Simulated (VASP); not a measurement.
# Adsorption of HI on the (1 1 0) face of Mo

Aim: how strongly HI binds to the (1 1 0) face of Mo, and how it shifts the vacuum level. The molecule starts over a hollow site, upright. The start is a cell from a database of measured crystal structures.

Method: PBEsol; plane waves and PAW (Mo), in the first sound run; inputs show where later runs differ, in VASP 6.6.1.

This is a report of a sequence of runs, with most program output left out.

The database entry behind the starting cell differs from later determinations by our own check (0.1 to 0.3 % short, probably kX units), so it need not match the best structure at ambient conditions.

### Step 1. The structure

The cell holds 12 atoms: 12 Mo. Its edges and angles: a = 5.442 Å, b = 5.442 Å, c = 24.169 Å, α = 90.0°, β = 90.0°, γ = 109.5°. It derives from Mo. the (1 1 0) slab of Mo, cut from the database cell. Vacuum lies along c.

As a file:

```
Mo
1.0
     5.44210    0.00000    0.00000
    -1.81403    5.13086    0.00000
     0.00000    0.00000   24.16906
Mo
12
Direct
  0.25000 0.25000 0.29914
  0.25000 0.75000 0.29914
  0.75000 0.25000 0.29914
  0.75000 0.75000 0.29914
  0.50000 0.50000 0.39107
  0.50000 0.00000 0.39107
  0.00000 0.50000 0.39107
  0.00000 0.00000 0.39107
  0.75000 0.75000 0.48299
  0.75000 0.25000 0.48299
  0.25000 0.75000 0.48299
  0.25000 0.25000 0.48299
```

### Step 2. Surface relaxation

The free atoms relax, while those held by selective dynamics keep their cut positions.

The input, INCAR:

```
SYSTEM = Mo
PREC = Normal
ENCUT = 300
EDIFF = 1E-05
NELM = 120
ISMEAR = 0
SIGMA = 0.1
LREAL = Auto
ALGO = Fast
GGA = PS
NBANDS = 48
LORBIT = 11
LWAVE = .FALSE.
LCHARG = .FALSE.
KPAR = 2
NCORE = 2
IBRION = 2
NSW = 40
ISIF = 2
EDIFFG = -0.03
POTIM = 0.4
MAXMIX = 40
IDIPOL = 3
LDIPOL = .TRUE.
DIPOL = 0.5 0.5 0.391
```

The input, POSCAR:

```
Mo
1.0
    5.4421036374      0.0000000000      0.0000000000
   -1.8140345458      5.1308645145      0.0000000000
    0.0000000000      0.0000000000     24.1690590130
Mo
12
Selective dynamics
Direct
    0.2500000000      0.2500000000      0.2991428000  F F F
    0.2500000000      0.7500000000      0.2991428000  F F F
    0.7500000000      0.2500000000      0.2991428000  F F F
    0.7500000000      0.7500000000      0.2991428000  F F F
    0.5000000000      0.5000000000      0.3910673400  T T T
    0.5000000000      0.0000000000      0.3910673400  T T T
    0.0000000000      0.5000000000      0.3910673400  T T T
    0.0000000000      0.0000000000      0.3910673400  T T T
    0.7500000000      0.7500000000      0.4829918700  T T T
    0.7500000000      0.2500000000      0.4829918700  T T T
    0.2500000000      0.7500000000      0.4829918700  T T T
    0.2500000000      0.2500000000      0.4829918700  T T T
```

The input, KPOINTS:

```
Automatic mesh
0
Gamma
4 4 1
0 0 0
```

Potentials, in the order of the species: Mo (PBE family, release 64).

Started as:

```
$ mpirun -np 4 vasp_std
```

It took 46 s on 4 MPI ranks of Intel Xeon 6975P-C (Granite Rapids), shared host; peak memory 0.78 GiB; 2.9 min of CPU time.

The PAW data sets were made with PBE, which is usual practice but a small mismatch for other functionals. The data set Mo keeps the semicore shell frozen, which is cheaper and a little less accurate. The run keeps the 4 symmetry operations of its start, so it cannot find a distortion of lower symmetry.

The steps of the relaxation:

```tsv
step	energy less that of the first step (eV)	largest force (eV/Å)
1	0.0000	0.9816
2	-0.1336	0.7872
3	-0.3221	0.7900
4	-0.4415	0.5380
5	-0.5050	0.2699
6	-0.5276	0.0586
7	-0.5280	0.0259
```

The atoms that moved most (Å):

```tsv
atom	dx	dy	dz	length
Mo12	0.000	0.000	-0.252	0.252
Mo11	0.000	0.000	-0.252	0.252
Mo10	0.000	0.000	-0.252	0.252
Mo9	0.000	0.000	-0.252	0.252
Mo8	0.000	0.000	-0.125	0.125
Mo7	0.000	0.000	-0.125	0.125
Mo6	0.000	0.000	-0.125	0.125
Mo5	0.000	0.000	-0.125	0.125
```

Final coordinates:

```
Mo
1.0
     5.44210    0.00000    0.00000
    -1.81403    5.13086    0.00000
     0.00000    0.00000   24.16906
Mo
12
Direct
  0.25000 0.25000 0.29914
  0.25000 0.75000 0.29914
  0.75000 0.25000 0.29914
  0.75000 0.75000 0.29914
  0.50000 0.50000 0.38591
  0.50000 0.00000 0.38591
  0.00000 0.50000 0.38591
  0.00000 0.00000 0.38591
  0.75000 0.75000 0.47255
  0.75000 0.25000 0.47255
  0.25000 0.75000 0.47255
  0.25000 0.25000 0.47255
```

This step gave:

| Item | Value |
| --- | --- |
| electronic cycles | 80 |
| electrons | 72 |
| free energy (TOTEN) | -130.4150 eV |
| energy at zero smearing | -130.3923 eV |
| Fermi energy | -1.556 eV |
| metallic | yes |
| dipole moment | 0, 0, -0.001174 e·Å |

The run ended after 7 ionic steps, 0.528 eV below its first step, once the forces on the free atoms met EDIFFG = -0.03.

### Step 3. Potential and states of the slab

A static run writes the electrostatic potential without exchange and correlation (LVHAR), which is flat in the vacuum and gives the level to count from. The dipole correction cancels the field that unlike faces would set up across the vacuum.

The input, INCAR:

```
SYSTEM = Mo
PREC = Normal
ENCUT = 300
EDIFF = 1E-06
NELM = 120
ISMEAR = 0
SIGMA = 0.1
LREAL = Auto
ALGO = Fast
GGA = PS
NBANDS = 64
LORBIT = 11
LWAVE = .FALSE.
LCHARG = .TRUE.
IDIPOL = 3
LDIPOL = .TRUE.
DIPOL = 0.5 0.5 0.386
LVHAR = .TRUE.
LVACPOTAV = .TRUE.
LELF = .TRUE.
NEDOS = 1500
```

The input, POSCAR:

```
Mo
1.0
    5.4421036374      0.0000000000      0.0000000000
   -1.8140345458      5.1308645145      0.0000000000
    0.0000000000      0.0000000000     24.1690590130
Mo
12
Direct
    0.2500000000      0.2500000000      0.2991428000
    0.2500000000      0.7500000000      0.2991428000
    0.7500000000      0.2500000000      0.2991428000
    0.7500000000      0.7500000000      0.2991428000
    0.5000000000      0.5000000000      0.3859065282
    0.5000000000      0.0000000000      0.3859065282
    0.0000000000      0.5000000000      0.3859065282
    0.0000000000      0.0000000000      0.3859065282
    0.7500000000      0.7500000000      0.4725453506
    0.7500000000      0.2500000000      0.4725453506
    0.2500000000      0.7500000000      0.4725453506
    0.2500000000      0.2500000000      0.4725453506
```

KPOINTS is that of step 2.

Started as:

```
$ mpirun -np 4 vasp_std
```

Elapsed: 18 s, on 4 MPI ranks; peak memory 0.66 GiB.

Numbers from this step:

```
electronic cycles                          : 26
DOS at the Fermi level                     : 8.825 states/eV/cell
dipole moment                              : 0, 0, -6.87e-4 e·Å
vacuum levels                              : 3.262, 3.267 eV
work functions of the upper and lower face : 4.818, 4.823 eV
```

The density of states has structure finer than the step of the table below, so its rows give means over 0.5 eV, whole bins alone (the curve runs from -7.60 to 5.15 eV). Peaks (eV: height): total -2.83: 30.6, -1.21: 22.0, 1.85: 25.9, 2.77: 26.5; Mo s -5.12: 3.17, -4.51: 4.38, -4.08: 2.36, -3.72: 3.04; Mo p -2.83: 2.45, -1.21: 2.19, -0.67: 2.22, 0.55: 1.87; Mo d -2.85: 25.0, 1.27: 17.6, 1.85: 23.2, 2.77: 22.6.

The density of states by energy, zero at the Fermi level; means over each step; values in states/eV/cell:

```tsv
energy (eV)	total	Mo s	Mo p	Mo d
-7.0	0.00403	0.00308	1.2e-4	9.9e-5
-6.5	0.283	0.214	0.0110	0.00789
-6.0	1.46	1.05	0.109	0.0501
-5.5	1.04	0.440	0.0791	0.380
-5.0	8.42	2.00	0.482	5.09
-4.5	14.3	2.83	0.956	9.10
-4.0	12.6	1.85	0.959	8.59
-3.5	12.5	1.21	0.864	9.65
-3.0	23.3	0.674	1.75	19.5
-2.5	12.2	0.208	0.698	10.5
-2.0	11.5	0.212	0.805	9.66
-1.5	12.4	0.544	1.36	9.06
-1.0	14.1	0.573	1.32	10.1
-0.5	14.8	0.659	1.59	9.93
0.0	11.0	0.245	1.07	7.95
0.5	14.9	0.412	1.36	10.9
1.0	13.7	0.231	0.623	11.2
1.5	19.0	0.285	0.945	15.9
2.0	20.7	0.162	0.720	18.4
2.5	14.8	0.189	0.695	12.7
3.0	13.6	0.207	0.826	11.2
3.5	7.76	0.208	0.446	6.47
4.0	1.77	0.106	0.240	1.19
4.5	0.0249	8.9e-5	0.00964	0.00615
```

Zero at the Fermi level. Table of planar average of the electrostatic potential by height:

height (Å), planar average of the electrostatic potential (eV) and a bar from the least value:
```
      0.0        4.8 ##############################
      0.5        4.8 ##############################
      1.0        4.8 ##############################
      1.5        4.8 ##############################
      2.0        4.8 ##############################
      2.5        4.8 ##############################
      3.0        4.8 ##############################
      3.5        4.8 ##############################
      4.0        4.8 ##############################
      4.5        4.7 ##############################
      5.0        4.5 #############################
      5.5        3.8 ############################
      6.0        1.4 ########################
      6.5       -4.3 ############
      7.0       -9.8 ##
      7.5       -9.7 ##
      8.0       -4.7 ############
      8.5       -4.3 ############
      9.0       -9.7 ##
      9.5      -10.8 
     10.0       -5.9 #########
     10.5       -3.7 ##############
     11.0       -8.4 #####
     11.5      -10.5 #
     12.0       -6.3 #########
     12.5        0.0 #####################
     13.0        3.3 ###########################
     13.5        4.4 #############################
     14.0        4.7 ##############################
     14.5        4.8 ##############################
     15.0        4.8 ##############################
     15.5        4.8 ##############################
     16.0        4.8 ##############################
     16.5        4.8 ##############################
     17.0        4.8 ##############################
     17.5        4.8 ##############################
     18.0        4.8 ##############################
     18.5        4.8 ##############################
     19.0        4.8 ##############################
     19.5        4.8 ##############################
     20.0        4.8 ##############################
     20.5        4.8 ##############################
     21.0        4.8 ##############################
     21.5        4.8 ##############################
     22.0        4.8 ##############################
     22.5        4.8 ##############################
     23.0        4.8 ##############################
     23.5        4.8 ##############################
     24.0        4.8 ##############################
```

Density of states in the PAW spheres, an atom over height of the layer and energy from the Fermi level.

Ten even steps from '_' (0.00 states/eV) to '@' (2.16 states/eV), each cell a mean:
```
==--==
==::==
==::==
++::++
**::**
==::==
==--==
==::==
######
++@@++
--++--
--++--
--##--
--**--
..==..
______
______
______
______
______
______
______
```
Columns: height of the layer (Å) from 7.2 to 11.4; rows upwards: energy from the Fermi level (eV) from -7.9 to 0.5.

ELF in the ca plane at fractional y = 0.250, with atoms of Mo within 0.2 Å of it. It is the smooth field of the valence electrons, not physical close to the nuclei.

Ten even steps from '0' (0.00) to '9' (0.49), each cell a mean:
```
00000000000012456666569877897566666532101500
00000000030001222322248976885322322211000200
00000000040001111100027987984000011110000000
00000000000000111000027988983000011100000000
00000000000001112210137977884101121111002000
00000000010012344555458876896445544321000000
00000000000013578887789877899778887632100000
00000000000012456666569877897566666532101500
00000000030001222322248976885322322211000200
00000000040001111100027987984000011110000000
00000000000000111000027988983000011100000000
00000000000001112210137977884101121111002000
00000000010012344555458876896445544321000000
00000000000013578887789877899778887632100000
```
Columns run along c (16.0 Å, from fractional 0.02 to 0.68 of the cell), rows up along a (5.4 Å). Atoms in or near the plane, at fractional coordinates: Mo at (0.30, 0.25), Mo at (0.30, 0.75), Mo at (0.47, 0.75), Mo at (0.47, 0.25).

Electrostatic potential energy in the ca plane at fractional y = 0.250, with atoms of Mo within 0.2 Å of it. With pseudopotentials it is smooth inside the atoms' cores, unlike the true potential.

Ten even steps from '0' (-28 eV) to '9' (3 eV), each cell a mean:
```
99999999999999998755688777887656789999999999
99999999999999986422368877875322478999999999
99999999999999974100147888863000258999999999
99999999999999874100037888862000258999999999
99999999999999985200257888874101368999999999
99999999999999987544578777886444689999999999
99999999999999998777788777888777889999999999
99999999999999998755688777887656789999999999
99999999999999986422368877875322478999999999
99999999999999974100147888863000258999999999
99999999999999874100037888862000258999999999
99999999999999985200257888874101368999999999
99999999999999987544578777886444689999999999
99999999999999998777788777888777889999999999
```
Columns run along c (16.0 Å, from fractional 0.02 to 0.68 of the cell; values clipped at the 3rd and 97th percentile), rows up along a (5.4 Å). Atoms in or near the plane, at fractional coordinates: Mo at (0.30, 0.25), Mo at (0.30, 0.75), Mo at (0.47, 0.75), Mo at (0.47, 0.25).

Valence density in the ca plane at fractional y = 0.250, with atoms of Mo within 0.2 Å of it. It is the smooth field of the valence electrons, not physical close to the nuclei.

Values in units of 1e-1 e/Å³, 8 rows by 16 columns, each cell a mean:
```
0.0 0.0 0.0 0.0 0.1 0.7 4.1 4.2 3.0 3.0 4.0 4.4 0.8 0.1 0.0 0.0
0.0 0.0 0.0 0.0 0.1 0.9 8.4 6.9 3.0 2.9 6.4 8.9 1.1 0.1 0.0 0.0
0.0 0.0 0.0 0.0 0.1 0.8 7.1 6.3 3.0 2.9 5.9 7.6 1.0 0.1 0.0 0.0
0.0 0.0 0.0 0.0 0.1 0.7 3.4 3.5 3.0 3.0 3.4 3.6 0.8 0.1 0.0 0.0
0.0 0.0 0.0 0.0 0.1 0.7 4.1 4.2 3.0 3.0 4.0 4.4 0.8 0.1 0.0 0.0
0.0 0.0 0.0 0.0 0.1 0.9 8.4 6.9 3.0 2.9 6.4 8.9 1.1 0.1 0.0 0.0
0.0 0.0 0.0 0.0 0.1 0.8 7.1 6.3 3.0 2.9 5.9 7.6 1.0 0.1 0.0 0.0
0.0 0.0 0.0 0.0 0.1 0.7 3.4 3.5 3.0 3.0 3.4 3.6 0.8 0.1 0.0 0.0
```
Columns run along c (16.0 Å, from fractional 0.02 to 0.68 of the cell), rows up along a (5.4 Å). Atoms in or near the plane, at fractional coordinates: Mo at (0.30, 0.25), Mo at (0.30, 0.75), Mo at (0.47, 0.75), Mo at (0.47, 0.25).

The map of layer states is cut here 0.5 eV above the Fermi level, so it leaves out the states above that.

The vacuum level lies 4.82 eV above the Fermi level at the upper face; both faces agree, as the slab has next to no dipole.

The program found no field-free point at its default tolerance, but its printed level agrees with the flat part of the planar average.

On this mesh the fine structure of the density of states is sampling noise, and high empty states may be cut by the number of bands.

### Step 4. The free molecule

This step: PBEsol; plane waves and PAW (I, H) (VASP 6.6.1).

System of this step: HI. The cell holds 2 atoms: 1 I and 1 H. Its edges and angles: a = 11.000 Å, b = 11.500 Å, c = 14.000 Å, α = 90.0°, β = 90.0°, γ = 90.0°. Vacuum lies along a, b and c.

The adsorption energy needs the molecule on its own, relaxed in a large box with the same cutoff and functional.

The input, INCAR:

```
SYSTEM = HI
PREC = Normal
ENCUT = 300
EDIFF = 1E-05
NELM = 120
ISMEAR = 0
SIGMA = 0.01
LREAL = Auto
ALGO = Fast
GGA = PS
NBANDS = 10
LORBIT = 11
LWAVE = .FALSE.
LCHARG = .FALSE.
NCORE = 4
IBRION = 2
NSW = 40
ISIF = 2
EDIFFG = -0.03
POTIM = 0.4
MAXMIX = 40
ISYM = 0
```

The input, POSCAR:

```
HI
1.0
   11.0000000000      0.0000000000      0.0000000000
    0.0000000000     11.5000000000      0.0000000000
    0.0000000000      0.0000000000     14.0000000000
I H
1 1
Direct
    0.5000000000      0.5000000000      0.4383714300
    0.5000000000      0.5000000000      0.5616285700
```

The input, KPOINTS:

```
Automatic mesh
0
Gamma
1 1 1
0 0 0
```

Potentials, in the order of the species: I and H (PBE family, release 64).

Started as:

```
$ mpirun -np 4 vasp_gam
```

It took 5.6 s on 4 MPI ranks; peak memory 0.73 GiB; 16 s of CPU time.

The steps of the relaxation:

```tsv
step	energy less that of the first step (eV)	largest force (eV/Å)
1	0.0000	1.4953
2	-0.0782	0.3297
3	-0.0809	0.0007
```

The atoms that moved most (Å):

```tsv
atom	dx	dy	dz	length
I1	0.000	0.000	0.049	0.049
H2	0.000	0.000	-0.049	0.049
```

The relaxed structure:

```xyz
2
Lattice="11.0000 0.0000 0.0000 0.0000 11.5000 0.0000 0.0000 0.0000 14.0000" Properties=species:S:1:pos:R:3
I     5.5000    5.7500    6.1867
H     5.5000    5.7500    7.8133
```

Numbers from this step:

```
electronic cycles                                     : 35
electrons                                             : 8
free energy (TOTEN)                                   : -4.769 eV
gap between the highest filled and lowest empty level : 4.953 eV
```

The run ended after 3 ionic steps, 0.081 eV below its first step, once the forces on the free atoms met EDIFFG = -0.03.

Energy at zero smearing: -4.76867 eV.

### Step 5. The molecule on the surface

This step: PBEsol; plane waves and PAW (Mo, I, H) (VASP 6.6.1).

System of this step: Mo12HI. The cell holds 14 atoms: 12 Mo, 1 I and 1 H. Its edges and angles: a = 5.442 Å, b = 5.442 Å, c = 24.169 Å, α = 90.0°, β = 90.0°, γ = 109.5°. It derives from Mo. HI (upright) over a hollow site of the (1 1 0) slab of Mo, cut from the database cell. Vacuum lies along c.

The molecule is set on the slab as cut, not on the relaxed one, and relaxes with the free layers. ISYM = 0 lifts the symmetry, but a start on a mirror plane can still stay on it.

The input, INCAR:

```
SYSTEM = Mo12HI
PREC = Normal
ENCUT = 300
EDIFF = 1E-05
NELM = 120
ISMEAR = 0
SIGMA = 0.1
LREAL = Auto
ALGO = Fast
GGA = PS
NBANDS = 54
LORBIT = 11
LWAVE = .FALSE.
LCHARG = .FALSE.
KPAR = 2
NCORE = 2
IBRION = 2
NSW = 70
ISIF = 2
EDIFFG = -0.05
POTIM = 0.4
MAXMIX = 40
IDIPOL = 3
LDIPOL = .TRUE.
DIPOL = 0.5 0.5 0.43
ISYM = 0
```

The input, POSCAR:

```
Mo12HI
1.0
    5.4421036374      0.0000000000      0.0000000000
   -1.8140345458      5.1308645145      0.0000000000
    0.0000000000      0.0000000000     24.1690590130
Mo I H
12 1 1
Selective dynamics
Direct
    0.2500000000      0.2500000000      0.2991428000  F F F
    0.2500000000      0.7500000000      0.2991428000  F F F
    0.7500000000      0.2500000000      0.2991428000  F F F
    0.7500000000      0.7500000000      0.2991428000  F F F
    0.5000000000      0.5000000000      0.3910673400  T T T
    0.5000000000      0.0000000000      0.3910673400  T T T
    0.0000000000      0.5000000000      0.3910673400  T T T
    0.0000000000      0.0000000000      0.3910673400  T T T
    0.7500000000      0.7500000000      0.4829918700  T T T
    0.7500000000      0.2500000000      0.4829918700  T T T
    0.2500000000      0.7500000000      0.4829918700  T T T
    0.2500000000      0.2500000000      0.4829918700  T T T
    0.9166666700      0.5833333300      0.6294601300  T T T
    0.9166666700      0.5833333300      0.7008572000  T T T
```

The input, KPOINTS:

```
Automatic mesh
0
Gamma
4 4 1
0 0 0
```

Potentials, in the order of the species: Mo, I and H (PBE family, release 64).

Started as:

```
$ mpirun -np 4 vasp_std
```

Elapsed: 8 min, on 4 MPI ranks; peak memory 0.89 GiB.

Relaxation path (22 of 70):

```tsv
step	energy less that of the first step (eV)	largest force (eV/Å)
1	0.0000	0.9766
4	-0.2694	1.2941
8	-0.4924	0.3197
11	-0.4985	0.2328
14	-0.5144	0.3363
17	-0.5200	0.3125
21	-0.5392	0.3251
24	-0.5878	0.3713
27	-0.8212	1.0466
31	-0.9000	0.6626
34	-0.9470	0.6274
37	-1.0123	0.3003
40	-1.0297	0.6197
44	-1.0612	0.2418
47	-1.0840	0.2744
50	-1.1439	0.3071
54	-1.1970	0.4202
57	-1.2451	0.6410
60	-1.3314	0.3391
63	-1.4920	0.8065
67	-1.8901	1.7223
70	-1.8962	1.8068
```

The atoms that moved most (Å):

```tsv
atom	dx	dy	dz	length
H14	-1.338	0.946	-3.557	3.916
I13	0.420	-0.298	-1.388	1.481
Mo6	0.062	-0.044	-0.200	0.214
Mo10	0.047	0.093	-0.125	0.163
Mo7	-0.025	0.016	-0.158	0.161
Mo11	-0.071	-0.074	-0.123	0.161
Mo12	-0.021	0.015	-0.124	0.127
Mo5	-0.032	0.033	-0.113	0.122
```

The relaxed structure:

```
Mo I H
1.0
     5.44210    0.00000    0.00000
    -1.81404    5.13087    0.00000
     0.00000    0.00000   24.16906
Mo I H
12 1 1
Direct
  0.25000 0.25000 0.29914
  0.25000 0.75000 0.29914
  0.75000 0.25000 0.29914
  0.75000 0.75000 0.29914
  0.49624 0.50639 0.38640
  0.50850 0.99135 0.38279
  0.99648 0.50309 0.38451
  0.99329 0.00365 0.38646
  0.73856 0.76172 0.48117
  0.76470 0.26806 0.47781
  0.23209 0.73548 0.47788
  0.24715 0.25283 0.47784
  0.97449 0.52525 0.57203
  0.73222 0.76765 0.55368
```

The run used up its steps with a largest force of 1.81 eV/Å at its last finished step, so it is continued.

[end of part 1 of 2]

[Lines on the potential files, build, host, timing and source positions are cut from VASP's logs without a mark.]

[Logs are printed without paths, hosts, clocks, repeated set-up lines and the standing remarks that a program may print on its own settings, such as how far it seeks lower states.]

[Hosts, paths, dates, database ids (printed as entryN), source tags and the programs' standing remarks are cut or masked in the printed files.]

[Runs that stopped without an error message from VASP are left out.]

[In band tables of VASP the shares of atoms and orbitals are scaled to a sum of 1 inside the atoms' spheres.]
